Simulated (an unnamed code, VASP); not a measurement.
# NbAs in two plane-wave programs

Wanted: the spread between two codes on one cell, functional and k mesh.

Main program and level: unnamed code; plane waves, with VASP 6.6.1 beside it; single point at PBE.

## Step 1: The starting structure

The structure is tetragonal, space group I4_1md (No. 109). Conventional cell: a = 3.452 Å, b = 3.452 Å, c = 11.680 Å, α = 90.00°, β = 90.00°, γ = 90.00°. Nearest to Nb lie 6 As at 2.60 to 2.63 Å. As has 6 Nb at 2.60 to 2.63 Å nearest. Farther neighbours are not listed.

## Step 2: unnamed code: single point, PBE

The unnamed code runs on its default PAW (the set named soft_2) files.

A single point gives forces, pressure and levels at one fixed geometry, so differences don't come from the geometry; what else differs is listed under the comparison.

Input file input.yaml:

```yaml
crystal:
  lattice:
    - [-1.72585, 1.72585, 5.84]
    - [1.72585, -1.72585, 5.84]
    - [1.72585, 1.72585, -5.84]
  atoms:
    - { symbol: Nb, position: [0.5, 0.0, 0.5] }
    - { symbol: Nb, position: [0.75, 0.75, 0.0] }
    - { symbol: As, position: [0.916, 0.416, 0.5] }
    - { symbol: As, position: [0.166, 0.166, 0.0] }
hamiltonian:
  xc: pbe
  pseudopotentials: { kind: paw }
kpoints:
  mp_grid: { grid: [11, 11, 11] }
scf:
  occupations: { method: fermi_dirac, width: 0.05 }
  n_extra_bands: 5
output:
  forces: true
  stress: true
  eigenvalues: true
```

Started as:

```bash
> dft run input.yaml --threads 2 --pin off --max-ram 4608MiB --backend cpu --events-out ev --progress --plain --runs-dir out
```

Numbers of over 12 decimals in the logs are rounded to 6 here.

The log of the run:

```text
basis.fft_grid_basis auto: the FFT boxes are laid along the combinations [[1, 0, 1], [0, 1, 1], [0, 0, 1]] of the cell's own vectors, 3.452, 3.452 and 6.330 Å long. The dense box has 24×24×45 points. Along the cell's own vectors, as sized, it would have 45×45×45, 3.52 times as many. Of the 8 symmetry operations that the crystal satisfies within crystal.symmetry.tolerance (time reversal apart; of a slab, those that ke [...]
scf.n_extra_bands = 5 over 28 filled bands (N_el = 56.0): the run solves 33 bands
Engine: dft, aarch64-unknown-linux-gnu
Pseudopotentials: kind: paw
Pseudopotential: Nb, paw, valence charge 13, recommended cutoff 420 eV (normal), Nb.paw
Pseudopotential: As, paw, valence charge 15, recommended cutoff 420 eV (normal), As.paw
Functional definition: PBE
  parameter kappa = 0.804
  parameter beta = 0.066725
  exchange = pbe_x(kappa = kappa, mu = beta*pi^2/3)
  correlation = pbe_c(beta = beta)
Crystal: 4 atoms, lattice volume = 69.579 Å³
Basis set: ecut = 420 eV, 1371 PW (Γ), FFT grids on a1+a3, a2+a3, a3, exchange–correlation on 48×48×90 points (8 copies of the dense FFT grid, shifted against one another)
Bands: 33, of which v1, the nominal top of the filled ones, is band 28 counted from 1 (27 counted from 0)
Symmetry: 8 space group operations
Space group: I41md (ITA 109), of the structure as read, at distance tolerance 4.1e-5 Å
k-points: 126 of 1331 (time reversal used)
Non-local potential: Nb, projectors of the file, l = 0: 3, l = 1: 2, l = 2: 2, l = 3: 1
Non-local potential: As, projectors of the file, l = 0: 2, l = 1: 2, l = 2: 3, l = 3: 1
PAW form: soft (Blöchl's): semilocal exchange-correlation on the pseudo side does not see the compensation charge
PAW one-centre angular grid: Nb, 590 points (default); XC on 64 Gauss nodes
PAW one-centre angular grid: As, 590 points (default); XC on 64 Gauss nodes
Initial density: superposition of atomic densities (neutral atoms: chi_scale 0, normalization atom), corrected by the library's trained network
Initial wavefunctions: pseudopotential atomic-orbital guess
Functional: x = pbe(κ = 0.804, μ = 0.219515), c = pbe(β = 0.066725)
SCF iter   1: F=—  HF=-18819.584255 eV  |F-HF|=—  |Δ(HF+E_count)|=         —  Δρ=7.15e-3  dr2=2.41e-2  ethr=1.77e-3  ⟨swp⟩=6.0  Hψ=16769  notcnv=0
preconditioner: auto → Kerker (q_TF=auto, 2.631 Å⁻¹)  [metal: Δε(μ)=0.023 eV  Ē_g=6.678 eV  σ=0.050 eV  W_gap=0.12  n_scr=24 (ndim 8)  ℏωp=19.9 eV  f_vac=0.000  D(μ)=0.71/eV (n_scr^D=2)]
SCF iter   2: F=—  HF=-18819.583644 eV  |F-HF|=—  |Δ(HF+E_count)|=   6.12e-4  Δρ=4.17e-3  dr2=7.75e-3  ethr=4.31e-5  ⟨swp⟩=1.1  Hψ=5184  notcnv=0  defer=3
SCF iter   3: F=—  HF=-18819.584338 eV  |F-HF|=—  |Δ(HF+E_count)|=   6.95e-4  Δρ=6.82e-4  dr2=2.78e-4  ethr=1.38e-5  ⟨swp⟩=2.8  Hψ=7027  notcnv=0  defer=3
SCF iter   4: F=—  HF=-18819.584249 eV  |F-HF|=—  |Δ(HF+E_count)|=   8.92e-5  Δρ=2.92e-4  dr2=7.29e-5  ethr=4.97e-7  ⟨swp⟩=2.0  Hψ=7254  notcnv=0  defer=3
SCF iter   5: F=—  HF=-18819.584241 eV  |F-HF|=—  |Δ(HF+E_count)|=   7.79e-6  Δρ=8.96e-5  dr2=7.11e-6  ethr=1.30e-7  ⟨swp⟩=2.8  Hψ=7582  notcnv=0  defer=3
SCF iter   6: F=—  HF=-18819.584240 eV  |F-HF|=—  |Δ(HF+E_count)|=   1.09e-6  Δρ=1.84e-5  dr2=3.05e-7  ethr=1.27e-8  ⟨swp⟩=2.9  Hψ=7313  notcnv=0  defer=3
SCF iter   7: F=-18819.584240 eV  HF=-18819.584240 eV  |F-HF|=1.16e-9  |Δ(HF+E_count)|=   8.33e-9  Δρ=4.01e-6  dr2=1.03e-8  ethr=1.79e-10  ⟨swp⟩=4.6  Hψ=14132  notcnv=0
SCF 1 converged in 7 iterations: F = -18819.584240 eV  dr2 = 1.03e-8
  greatest PAW one-centre occupation: 0.999 electrons in one spin orbital (limit 2), on the As atom at site 2 (counted from 0), in its partial waves of l = 2
SCF converged after 7 iterations
Free energy (F): -18819.584240 eV
Harris-Foulkes:  -18819.584240 eV  (|F-HF|=1.16e-9)
Internal energy: -18819.578107 eV  (E = F + TS)
E sigma→0 (E₀):  -18819.581174 eV
Entropy (-TS):   -0.006133 eV (-1.533 meV/atom)
Fermi energy:    16.307563 eV
--- Per-component energies (eV) ---
  E_band       = -484.188253
  E_kinetic    = 999.052579
  E_local      = -4331.969465  (includes V_loc(G=0)·N_el)
  E_nonlocal   = -1101.128205
  E_hartree    = 2145.460346
  E_xc         = -512.206845
  E_vxc        = -588.362142  (∫ρ·V_xc dr)
  E_paw        = -9818.534627  (= ΣΔE_a)
  E_vpaw       = 247.298167  (= ΣTr[D̂ρ^β])
  E_aug_tail   = 0.000027  (compensation charges beyond the density's cutoff)
  E_ewald      = -6200.251917
  E_smearing   = -0.006133  (= −TS)
  E_closure    = -0.000000  (closes the sum)
  Σ components = -18819.584240   (vs F -18819.584240, Δ=0.00e0)
--- Forces (eV/Å), atoms counted from 1 ---
  atom   1  Nb     0.00000000    -0.00000000    -0.29783981
  atom   2  Nb    -0.00000000    -0.00000000    -0.29783981
  atom   3  As     0.00000000     0.00000000     0.29783110
  atom   4  As    -0.00000000    -0.00000000     0.29783110
  max |Σ_I F_I| component: 1.74e-5 eV/Å
--- Stress (GPa, compression-positive) ---
        3.054533      -0.000000      -0.000000
       -0.000000       3.054533       0.000000
       -0.000000      -0.000000       3.759032
  P = ⅓ Tr σ = 3.2894 GPa (32.894 kbar)
--- Band table (eV; the first three rows and the last of 126) ---
  k-point 0: bands = [... 24 lower, 14.2768, 14.6355, 14.9214, 14.9214, 17.0300, 17.6055, 18.7173, 19.3143, ... 1 higher]
  k-point 1: bands = [... 24 lower, 14.0143, 14.4759, 15.0174, 15.1842, 16.7389, 17.2527, 18.7161, 18.9645, ... 1 higher]
  k-point 2: bands = [... 24 lower, 13.6079, 14.6736, 15.4090, 15.5806, 16.5537, 16.6710, 18.3438, 18.9383, ... 1 higher]
  k-point 125: bands = [... 24 lower, 13.6524, 14.1527, 15.3439, 15.8863, 17.0608, 17.8205, 18.0199, 18.2739, ... 1 higher]
```

The job ended after 28 s (2 threads of Arm Neoverse N1, shared host; peak memory 0.47 GiB; 42 s of CPU time).

In the SCF lines HF is the Harris–Foulkes energy and dr2 the Hartree energy of the density residual, in eV; the loop may stop once dr2 is under the threshold and the program's other checks hold. Hψ counts applications of the Hamiltonian.

The run ends at a pressure of 3.29 GPa, with forces up to 0.30 eV/Å.

## Step 3: VASP: single point, PBE

The same cell, functional, mesh and smearing now go to VASP, with its own data sets and cutoff.

Lines of VASP's logs that name or quote its potential files are left out.

Input file INCAR:

```
SYSTEM = NbAs
PREC = Accurate
ENCUT = 400
EDIFF = 1E-06
NELM = 100
ISMEAR = -1
SIGMA = 0.05
LREAL = .FALSE.
ALGO = Normal
GGA = PE
LORBIT = 11
LWAVE = .FALSE.
LCHARG = .FALSE.
KPAR = 2
ISIF = 2
```

Input file POSCAR:

```
NbAs
1.0
   -1.7258500000      1.7258500000      5.8400000000
    1.7258500000     -1.7258500000      5.8400000000
    1.7258500000      1.7258500000     -5.8400000000
Nb As
2 2
Direct
    0.5000000000      0.0000000000      0.5000000000
    0.7500000000      0.7500000000      0.0000000000
    0.9160000000      0.4160000000      0.5000000000
    0.1660000000      0.1660000000      0.0000000000
```

Input file KPOINTS:

```
Automatic mesh
0
Gamma
11 11 11
0 0 0
```

The projector-augmented-wave data sets are Nb_sv and As (PBE family, release 64).

Started as:

```bash
> mpirun -np 2 vasp_std
```

The log of the run:

```text
[banner, memory and clock lines left out]
running    2 mpi-ranks, on    1 nodes
 distrk:  each k-point on    1 cores,    2 groups
 distr:  one band on    1 cores,    1 groups

 POSCAR found type information on POSCAR NbAs
 POSCAR found :  2 types and       4 ions
 LDA part: xc-table for (Slater+PW92), standard interpolation
 POSCAR, INCAR and KPOINTS ok, starting setup
 FFT: planning ... GRIDC
 FFT: planning ... GRID_SOFT
 FFT: planning ... GRID
 WAVECAR not read
 entering main loop
       N       E                     dE             d eps       ncg     rms          rms(c)
DAV:   1     0.300516713145E+03    0.30052E+03   -0.17150E+04  5616   0.133E+03
DAV:   2    -0.786708177374E+01   -0.30838E+03   -0.30321E+03  6808   0.488E+02
DAV:   3    -0.329596936748E+02   -0.25093E+02   -0.24772E+02 10112   0.102E+02
DAV:   4    -0.343670443501E+02   -0.14074E+01   -0.14036E+01  8128   0.221E+01
DAV:   5    -0.344273266401E+02   -0.60282E-01   -0.60249E-01  9380   0.449E+00    0.113E+01
DAV:   6    -0.325165580378E+02    0.19108E+01   -0.10233E+01  8144   0.202E+01    0.322E+00
DAV:   7    -0.325185720146E+02   -0.20140E-02   -0.48152E-01  9298   0.387E+00    0.200E+00
DAV:   8    -0.325112034201E+02    0.73686E-02   -0.53655E-02  7536   0.154E+00    0.449E-01
DAV:   9    -0.325114785770E+02   -0.27516E-03   -0.79858E-03  9828   0.701E-01    0.235E-01
DAV:  10    -0.325116971062E+02   -0.21853E-03   -0.74390E-04  7062   0.269E-01    0.281E-02
DAV:  11    -0.325116856627E+02    0.11444E-04   -0.15281E-04  8202   0.683E-02    0.133E-02
DAV:  12    -0.325116810876E+02    0.45750E-05   -0.74948E-06  7082   0.269E-02    0.500E-03
DAV:  13    -0.325116806601E+02    0.42752E-06   -0.42278E-07  5040   0.593E-03
   1 F= -.32511681E+02 E0= -.32508605E+02  d E =-.615226E-02
```

Hardware: 2 MPI ranks of AMD EPYC 7R43 (Zen 3), shared host.

Parts of OUTCAR (step 3):

```text
ion  position               nearest neighbor table
   1  0.500  0.000  0.500-   4 2.60   4 2.60   3 2.63   3 2.63   3 2.63   3 2.63
   2  0.750  0.750  0.000-   3 2.60   3 2.60   4 2.63   4 2.63   4 2.63   4 2.63
   3  0.916  0.416  0.500-   2 2.60   2 2.60   1 2.63   1 2.63   1 2.63   1 2.63
   4  0.166  0.166  0.000-   1 2.60   1 2.60   2 2.63   2 2.63   2 2.63   2 2.63

  LATTYP: Found a body centered tetragonal cell.
 ALAT       =     3.4517000000
 C/A-ratio  =     3.3838398470

 Subroutine GETGRP returns: Found  8 space group operations
 (whereof  4 operations were pure point group operations)

The static configuration has the point symmetry C_2v.
 The point group associated with its full space group is C_4v.

 Found    126 irreducible k-points:

   k-points           NKPTS =    126   k-points in BZ     NKDIM =    126   number of bands    NBANDS=     22

   dimension x,y,z NGX =    42 NGY =   42 NGZ =   42
   dimension x,y,z NGXF=    84 NGYF=   84 NGZF=   84

   ENCUT  =  400.0 eV  29.40 Ry    5.42 a.u.  10.32 10.32 10.32*2*pi/ulx,y,z

   NELECT =      36.0000    total number of electrons

 k-points in reciprocal lattice and weights: Automatic mesh
   0.00000000  0.00000000  0.00000000       0.001
   0.09090909 -0.00000000  0.00000000       0.006
   0.18181818 -0.00000000  0.00000000       0.006
   0.27272727 -0.00000000  0.00000000       0.006
   0.36363636 -0.00000000  0.00000000       0.006
   0.45454545 -0.00000000  0.00000000       0.006
   0.09090909  0.09090909  0.00000000       0.006
   0.18181818  0.09090909  0.00000000       0.012
   0.27272727  0.09090909  0.00000000       0.012
[...]
-0.45454545  0.45454545  0.45454545       0.003
  -0.45454545 -0.45454545  0.45454545       0.002

 average (electrostatic) potential at core
       1 -79.2915       2 -79.2915       3 -44.9300       4 -44.9300

 E-fermi :   9.6463

 k-point     1 :       0.0000    0.0000    0.0000
  band No.  band energies     occupation
    ...
     14       7.3947      2.00000
     15       7.6107      2.00000
     16       7.9722      2.00000
     17       8.2635      2.00000
     18       8.2635      2.00000
     19      10.3681      0.00000
     20      10.9437      0.00000
     21      12.0582      0.00000
     22      12.6584      0.00000

 k-point     2 :       0.0909   -0.0000    0.0000
  band No.  band energies     occupation
    ...
     14       7.3132      2.00000
     15       7.6118      2.00000
     16       7.8702      2.00000
     17       8.2317      2.00000
     18       8.4125      2.00000
     19      10.2371      0.00001
     20      10.7947      0.00000
     21      11.9157      0.00000
     22      12.4512      0.00000

 k-point     3 :       0.1818   -0.0000    0.0000
  band No.  band energies     occupation
    ...
     14       7.1167      2.00000
     15       7.7913      2.00000
     16       7.9676      2.00000
     17       8.0693      2.00000
     18       8.7454      2.00000
     19      10.0354      0.00083
     20      10.6088      0.00000
     21      11.3670      0.00000
     22      12.2841      0.00000

  Total        1.2369844      1.2369844      1.5229185      0.0000000      0.0000000      0.0000000
  in kB       28.4836663     28.4836663     35.0677830      0.0000000      0.0000000      0.0000000
  external PRESSURE =      30.6783719 kB  Pullay stress =       0.0000000 kB

  energy-cutoff  :      400.00
  volume of cell :       69.58
      direct lattice vectors                 reciprocal lattice vectors
    -1.725850000  1.725850000  5.840000000     0.000000000  0.289712316  0.085616438
     1.725850000 -1.725850000  5.840000000     0.289712316  0.000000000  0.085616438
     1.725850000  1.725850000 -5.840000000     0.289712316  0.289712316  0.000000000

 POSITION                                       TOTAL-FORCE (eV/Angst)
 -----------------------------------------------------------------------------------
      0.00000      1.72585      0.00000        -0.000000      0.000000     -0.299974
      0.00000      0.00000      8.76000         0.000000     -0.000000     -0.299974
      0.00000      1.72585      4.85888         0.000000     -0.000000      0.299974
      0.00000      0.00000      1.93888        -0.000000      0.000000      0.299974
 -----------------------------------------------------------------------------------
    total drift:                               -0.000000     -0.000000      0.000174

  FREE ENERGIE OF THE ION-ELECTRON SYSTEM (eV)
  ---------------------------------------------------
  free  energy   TOTEN  =       -32.5116806601 eV

  energy  without entropy=      -32.5055283989  energy(sigma->0) =      -32.50860453

 total charge
# of ion       s       p       d       tot
------------------------------------------
    1        2.147   6.014   2.494  10.655
    2        2.147   6.014   2.494  10.655
    3        1.200   1.645   0.075   2.920
    4        1.200   1.645   0.075   2.920
--------------------------------------------------
tot          6.692  15.319   5.139  27.150

[... 3 further parts left out ...]
```

At this level the cell is under a pressure of 3.1 GPa, so at these settings it is away from equilibrium.

## Step 4: Side by side

Known differences besides the PAW data sets themselves: the data sets hold 56 valence electrons in the unnamed code (default PAW (the set named soft_2) files) and 36 in VASP; the cutoff is 420 eV in the unnamed code and 400 eV in VASP; VASP leaves aspherical gradient terms in its spheres out (LASPH is not set), the unnamed code keeps them. Total energies have different zeros and are not compared.

The two programs side by side:

| quantity | unnamed code | VASP | difference |
| --- | --- | --- | --- |
| pressure (GPa) | 3.29 | 3.07 | +0.22 |

Forces (eV/Å; atoms numbered as in POSCAR):

| atom | unnamed code x, y, z | VASP x, y, z |
| --- | --- | --- |
| Nb1 | 0.000, 0.000, -0.298 | 0.000, 0.000, -0.300 |
| Nb2 | 0.000, 0.000, -0.298 | 0.000, 0.000, -0.300 |
| As3 | 0.000, 0.000, 0.298 | 0.000, 0.000, 0.300 |
| As4 | 0.000, 0.000, 0.298 | 0.000, 0.000, 0.300 |

The forces differ by 1.2 meV/Å r.m.s., which is 0.7 % of the r.m.s. force of 0.17 eV/Å (both taken over all components).

## Step 5: Results

```yaml
r_m_s_force_difference_single_point_pbe: 1.2 meV/Å
```

The r.m.s. force difference is 1.2 meV/Å (single point, PBE), within the 12 meV/Å picked in this series as the mark of a large difference. How closely two codes agree says nothing of how well the functional describes the real material.

[Lines on the potential files, build, host, timing and source positions are cut from VASP's logs without a mark.]

[Logs are printed without paths, hosts, clocks, repeated set-up lines and the standing remarks that a program may print on its own settings, such as how far it seeks lower states.]

[Hosts, paths, dates, database ids (printed as entryN), source tags and the programs' standing remarks are cut or masked in the printed files.]
